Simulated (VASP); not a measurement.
# LaIn (Pm-3m) in VASP: a series of runs

Runs on LaIn. Level: PBEsol. Tasks: single point.

Program: VASP 6.6.1. These are calculated values, not measurements. Logs are shortened: lines on timing, memory, paths and dates and some standing lists are left out, and cuts for length are marked.

**1. The crystal as given**

The structure is cubic, space group Pm-3m (No. 221). Conventional cell: a = 3.928 Å, b = 3.928 Å, c = 3.928 Å, α = 90.00°, β = 90.00°, γ = 90.00°. Around La (site symmetry m-3m) lie 8 In at 3.40 Å. In (site symmetry m-3m) has 8 La at 3.40 Å as nearest neighbours.

The cell comes from a database or a generator and needn't be the stable form of this composition.

**2. Single point, PBEsol**

Contents of INCAR:

```
SYSTEM = LaIn
PREC     = Accurate       ! precision mode
ENCUT    = 520            ! plane-wave cutoff, eV
EDIFF    = 1E-7           ! SCF threshold, eV
ISMEAR   = -1             ! smearing method
SIGMA    = 0.1            ! smearing width, eV
LREAL    = .False.        ! projectors in reciprocal space
LASPH    = .True.         ! aspherical terms in the spheres
NELM     = 100            ! most SCF steps
ALGO     = Normal         ! electronic algorithm
ISIF     = 2              ! what is computed and relaxed
LWAVE    = .False.        ! write WAVECAR
LCHARG   = .False.        ! write CHGCAR
GGA      = PS             ! functional
NBANDS   = 19             ! bands
```

Contents of KPOINTS:

```
Automatic mesh
0
Gamma
  7 7 7
  0 0 0
```

Contents of POSCAR:

```
LaIn
1.0
    3.9275387709      0.0000000000      0.0000000000
    0.0000000000      3.9275387709      0.0000000000
    0.0000000000      0.0000000000      3.9275387709
La In
1 1
Direct
    0.5000000000      0.5000000000      0.5000000000
    0.0000000000      0.0000000000      0.0000000000
```

Potentials or basis: VASP PAW PBE potentials, release 64 (La, In_d).

Command:

```sh
$ cat potpaw_PBE.64/La/POTCAR potpaw_PBE.64/In_d/POTCAR > POTCAR
$ mpirun -np 1 vasp_std > vasp.out
```

OUTCAR:

```text
SYSTEM = LaIn
   PREC = Accurate
   ENCUT = 520
   EDIFF = 1E-7
   ISMEAR = -1
   LREAL = .False.
   LASPH = .True.
   NELM = 100
   ISIF = 2
   GGA = PS

 ion  position               nearest neighbor table
   1  0.500  0.500  0.500-   2 3.40   2 3.40   2 3.40   2 3.40   2 3.40   2 3.40   2 3.40   2 3.40

   2  0.000  0.000  0.000-   1 3.40   1 3.40   1 3.40   1 3.40   1 3.40   1 3.40   1 3.40   1 3.40

  LATTYP: Found a simple cubic cell.
 ALAT       =     3.9275387709

  Lattice vectors:

 A1 = (   3.9275387709,   0.0000000000,   0.0000000000)
 A2 = (   0.0000000000,   3.9275387709,   0.0000000000)
 A3 = (   0.0000000000,   0.0000000000,   3.9275387709)

Analysis of symmetry for initial positions (statically):
=====================================================================
 Subroutine PRICEL returns:
 Original cell was already a primitive cell.

 Routine SETGRP: Setting up the symmetry group for a
 simple cubic supercell.

 Subroutine GETGRP returns: Found 48 space group operations
[... 9 lines left out ...]

 Routine SETGRP: Setting up the symmetry group for a
 simple cubic supercell.

 Subroutine GETGRP returns: Found 48 space group operations
[... 11 lines left out ...]
                                     Primitive cell

  volume of cell :      60.5845

  direct lattice vectors                    reciprocal lattice vectors
     3.927538771  0.000000000  0.000000000     0.254612382  0.000000000  0.000000000
     0.000000000  3.927538771  0.000000000     0.000000000  0.254612382  0.000000000
     0.000000000  0.000000000  3.927538771     0.000000000  0.000000000  0.254612382

  length of vectors
     3.927538771  3.927538771  3.927538771     0.254612382  0.254612382  0.254612382

  position of ions in fractional coordinates (direct lattice)
     0.500000000  0.500000000  0.500000000
     0.000000000  0.000000000  0.000000000

  ion indices of the primitive-cell ions
   primitive index   ion index
                 1           1
                 2           2

----------------------------------------------------------------------------------------

 KPOINTS: Automatic mesh

Automatic generation of k-mesh.
 Grid dimensions read from file:
 generate k-points for:    7    7    7

 Generating k-lattice:

  Cartesian coordinates                     Fractional coordinates (reciprocal lattice)
     0.036373197  0.000000000  0.000000000     0.142857143  0.000000000  0.000000000
     0.000000000  0.036373197  0.000000000     0.000000000  0.142857143  0.000000000
     0.000000000  0.000000000  0.036373197     0.000000000  0.000000000  0.142857143

  Length of vectors
     0.036373197  0.036373197  0.036373197

  Shift w.r.t. Gamma in fractional coordinates (k-lattice)
     0.000000000  0.000000000  0.000000000

 Subroutine IBZKPT returns following result:
 ===========================================

 Found     20 irreducible k-points:

 Following reciprocal coordinates:
            Coordinates               Weight
  0.000000  0.000000  0.000000      1.000000
  0.142857  0.000000  0.000000      6.000000
  0.285714  0.000000  0.000000      6.000000
  0.428571  0.000000  0.000000      6.000000
  0.142857  0.142857  0.000000     12.000000
  0.285714  0.142857  0.000000     24.000000
[... 12 lines left out ...]
  0.428571  0.428571  0.285714     24.000000
  0.428571  0.428571  0.428571      8.000000
   k-points           NKPTS =     20   k-points in BZ     NKDIM =     20   number of bands    NBANDS=     19
   number of dos      NEDOS =    301   number of ions     NIONS =      2
   total plane-waves  NPLWV =  27000
   dimension x,y,z NGX =    30 NGY =   30 NGZ =   30
   dimension x,y,z NGXF=    60 NGYF=   60 NGZF=   60
   ions per type =               1   1
   NGX,Y,Z   is equivalent  to a cutoff of  12.70, 12.70, 12.70 a.u.
   NGXF,Y,Z  is equivalent  to a cutoff of  25.40, 25.40, 25.40 a.u.
 SYSTEM =  LaIn
   PREC   = accura    normal or accurate (medium, high low for compatibility)
   ISTART =      0    job   : 0-new  1-cont  2-samecut
   ICHARG =      2    charge: 1-file 2-atom 10-const
   ISPIN  =      1    spin polarized calculation?
   LNONCOLLINEAR =      F non collinear calculations
   LSORBIT =      F    spin-orbit coupling
   LASPH  =      T    aspherical Exc in radial PAW
   ENCUT  =  520.0 eV  38.22 Ry    6.18 a.u.   7.30  7.30  7.30*2*pi/ulx,y,z
   NELM   =    100;   NELMIN=  2; NELMDL= -5     # of ELM steps
   EDIFF  = 0.1E-06   stopping-criterion for ELM
   LREAL  =      F    real-space projection
   EDIFFG = 0.1E-05   stopping-criterion for IOM
   NSW    =      0    number of steps for IOM
   IBRION =     -1    ionic relax: 0-MD 1-quasi-New 2-CG
   NFREE  =      0    steps in history (QN), initial steepest desc. (CG)
   ISIF   =      2    stress and relaxation
   ISYM   =      2    0-nonsym 1-usesym 2-fastsym
   POTIM  = 0.5000    time-step for ionic-motion
   TEBEG  =    0.0;   TEEND  =   0.0 temperature during run
   PSTRESS=    0.0 pullay stress
   NELECT =      24.0000    total number of electrons
   NUPDOWN=      -1.0000    fix difference up-down
   EMIN   =  10.00;   EMAX   =-10.00  energy-range for DOS
   EFERMI =   0.00;   METHOD = LEGACY
   ISMEAR =    -1;   SIGMA  =   0.10  broadening in eV -4-tet -1-fermi 0-gaus
   EFERMI_NEDOS =   21; number of points for ismear=-14 and -15
   IALGO  =     38    algorithm
   IMIX   =      4    mixing-type and parameters
     AMIX     =   0.40;   BMIX     =  1.00
     AMIX_MAG =   1.60;   BMIX_MAG =  1.00
  volume/ion in A,a.u.               =      30.29       204.42
  Fermi-wavevector in a.u.,A,eV,Ry     =   1.202333  2.272080 19.668645  1.445605
  Thomas-Fermi vector in A             =   2.338117
   LORBIT       =      0    0 simple, 1 ext, 2 COOP (PROOUT), +10 PAW based schemes
   GGA     = PS    functional components
   LHFCALC =     F    Hartree Fock is set to
   AEXX    =    0.0000 exact exchange contribution
   IVDW    =     0    specifies the selected vdW correction
   LEPSILON=     F    determine dielectric tensor
   LRPA    =     F    only Hartree local field effects (RPA)
 non-spin polarized calculation
  energy-cutoff  :      520.00
  volume of cell :       60.58
 maximum number of plane-waves:      1647
 NGX is ok and might be reduce to    30
   NGX = 15   NGY = 15   NGZ = 15

 number of electron      24.0000009 magnetization

 Free energy of the ion-electron system (eV)
  ---------------------------------------------------
  ext. energy  EPLUGINS =         0.00000000
  ---------------------------------------------------
  free energy    TOTEN  =        -9.39716291 eV

  energy without entropy =       -9.35326841  energy(sigma->0) =       -9.37521566

 E-fermi :   7.9610     XC(G=0): -10.1729

 val. band max:        7.9275711667   @ k =   0.4286   0.0000   0.0000
 cond. band min:       8.0202881943   @ k =   0.4286   0.1429   0.0000
 fundamental gap:      0.0927170275
 Fermi energy:         7.9609610771

 k-point     1 :       0.0000    0.0000    0.0000
  band No.  band energies     occupation
      1     -24.9097      2.00000
      2      -8.3923      2.00000
      3      -8.3923      2.00000
      4      -8.3923      2.00000
      5      -6.1738      2.00000
      6      -6.1738      2.00000
[... 11 lines left out ...]
     18       9.8015      0.00000
     19      10.0008      0.00000

 k-point     2 :       0.1429    0.0000    0.0000
  band No.  band energies     occupation
      1     -24.9021      2.00000
      2      -8.5144      2.00000
      3      -8.3904      2.00000
      4      -8.3904      2.00000
      5      -6.1720      2.00000
      6      -6.1520      2.00000
[... 11 lines left out ...]
     18       9.8087      0.00000
     19       9.9926      0.00000

 k-point     3 :       0.2857    0.0000    0.0000
  band No.  band energies     occupation
      1     -24.8848      2.00000
      2      -8.7727      2.00000
      3      -8.3861      2.00000
      4      -8.3861      2.00000
      5      -6.1680      2.00000
      6      -6.1255      2.00000
[... 11 lines left out ...]
     18       9.8342      0.00000
     19       9.9747      0.00000

 k-point     4 :       0.4286    0.0000    0.0000
  band No.  band energies     occupation
      1     -24.8709      2.00000
      2      -8.9666      2.00000
      3      -8.3829      2.00000
      4      -8.3829      2.00000
      5      -6.1648      2.00000
      6      -6.1239      2.00000
[... 11 lines left out ...]
     18       9.8575      0.00000
     19       9.9610      0.00000

 k-point     5 :       0.1429    0.1429    0.0000
  band No.  band energies     occupation
      1     -24.8945      2.00000
      2      -8.5251      2.00000
      3      -8.4889      2.00000
      4      -8.3854      2.00000
      5      -6.1618      2.00000
      6      -6.1414      2.00000
[... 11 lines left out ...]
     18       9.8295      0.00000
     19       9.9839      0.00000
[... 246 lines left out ...]
      2      -8.6827      2.00000
      3      -8.6827      2.00000
      4      -8.6810      2.00000
      5      -6.1613      2.00000
      6      -6.1073      2.00000
[... 11 lines left out ...]
     18      10.0382      0.00000
     19      10.0382      0.00000

 k-point    18 :       0.4286    0.2857    0.2857
  band No.  band energies     occupation
      1     -24.8244      2.00000
      2      -8.8554      2.00000
      3      -8.6779      2.00000
      4      -8.6468      2.00000
      5      -6.1595      2.00000
      6      -6.1170      2.00000
[... 11 lines left out ...]
     18      10.0256      0.00000
     19      10.0845      0.00000

 k-point    19 :       0.4286    0.4286    0.2857
  band No.  band energies     occupation
      1     -24.8114      2.00000
      2      -8.8363      2.00000
      3      -8.8359      2.00000
      4      -8.6488      2.00000
      5      -6.1299      2.00000
      6      -6.0996      2.00000
[... 11 lines left out ...]
     18      10.0426      0.00000
     19      10.0779      0.00000

 k-point    20 :       0.4286    0.4286    0.4286
  band No.  band energies     occupation
      1     -24.7984      2.00000
      2      -8.8322      2.00000
      3      -8.8322      2.00000
      4      -8.8243      2.00000
      5      -6.0875      2.00000
      6      -6.0647      2.00000
[... 11 lines left out ...]
     18      10.0583      0.00000
     19      10.0583      0.00000

------------------------ aborting loop because EDIFF is reached ----------------------------------------

  FORCE on cell =-STRESS in cart. coord.  units (eV):
  Direction    XX          YY          ZZ          XY          YZ          ZX
  --------------------------------------------------------------------------------------
  -------------------------------------------------------------------------------------
  Total       -0.4944068     -0.4944068     -0.4944068     -0.0000000      0.0000000     -0.0000000
  in kB      -13.0747552    -13.0747552    -13.0747552     -0.0000000      0.0000000     -0.0000000
  external PRESSURE =     -13.0747552 kB  Pullay stress =       0.0000000 kB

 VOLUME and BASIS-vectors are now :
 -----------------------------------------------------------------------------
  energy-cutoff  :      520.00
  volume of cell :       60.58
      direct lattice vectors                 reciprocal lattice vectors
     3.927538771  0.000000000  0.000000000     0.254612382  0.000000000  0.000000000
     0.000000000  3.927538771  0.000000000     0.000000000  0.254612382  0.000000000
     0.000000000  0.000000000  3.927538771     0.000000000  0.000000000  0.254612382

 POSITION                                       TOTAL-FORCE (eV/Angst)
 -----------------------------------------------------------------------------------
      1.96377      1.96377      1.96377         0.000000      0.000000      0.000000
      0.00000      0.00000      0.00000         0.000000      0.000000      0.000000
 -----------------------------------------------------------------------------------
    total drift:                                0.000000     -0.000000     -0.000000

  FREE ENERGIE OF THE ION-ELECTRON SYSTEM (eV)
  ---------------------------------------------------
  free  energy   TOTEN  =        -9.3971629102 eV

  energy  without entropy=       -9.3532684108  energy(sigma->0) =       -9.37521566
```

It took 58 s on 1 thread of AMD EPYC 7R13, shared host; peak memory 0.16 GiB.

What came out:

```yaml
Free_energy: -9.3972 eV
Pressure: -1.3 GPa
Band_gap_on_the_k_mesh: none (metal or under the smearing width)
```

Levels at points of the mesh, in eV from the Fermi level:
| k point | band 9 | band 10 | band 11 | band 12 | band 13 | band 14 | band 15 | band 16 |
| --- | --- | --- | --- | --- | --- | --- | --- | --- |
| (0.00, 0.00, 0.00) | -14.09 | -7.04 | -0.49 | -0.49 | 1.50 | 1.50 | 1.50 | 1.84 |

Caveat: the PAW data sets were made with another functional, which shifts forces and pressure a little. The run has no spin-orbit coupling, so splittings on La are missing.

(Continued in part 2 of 2.)
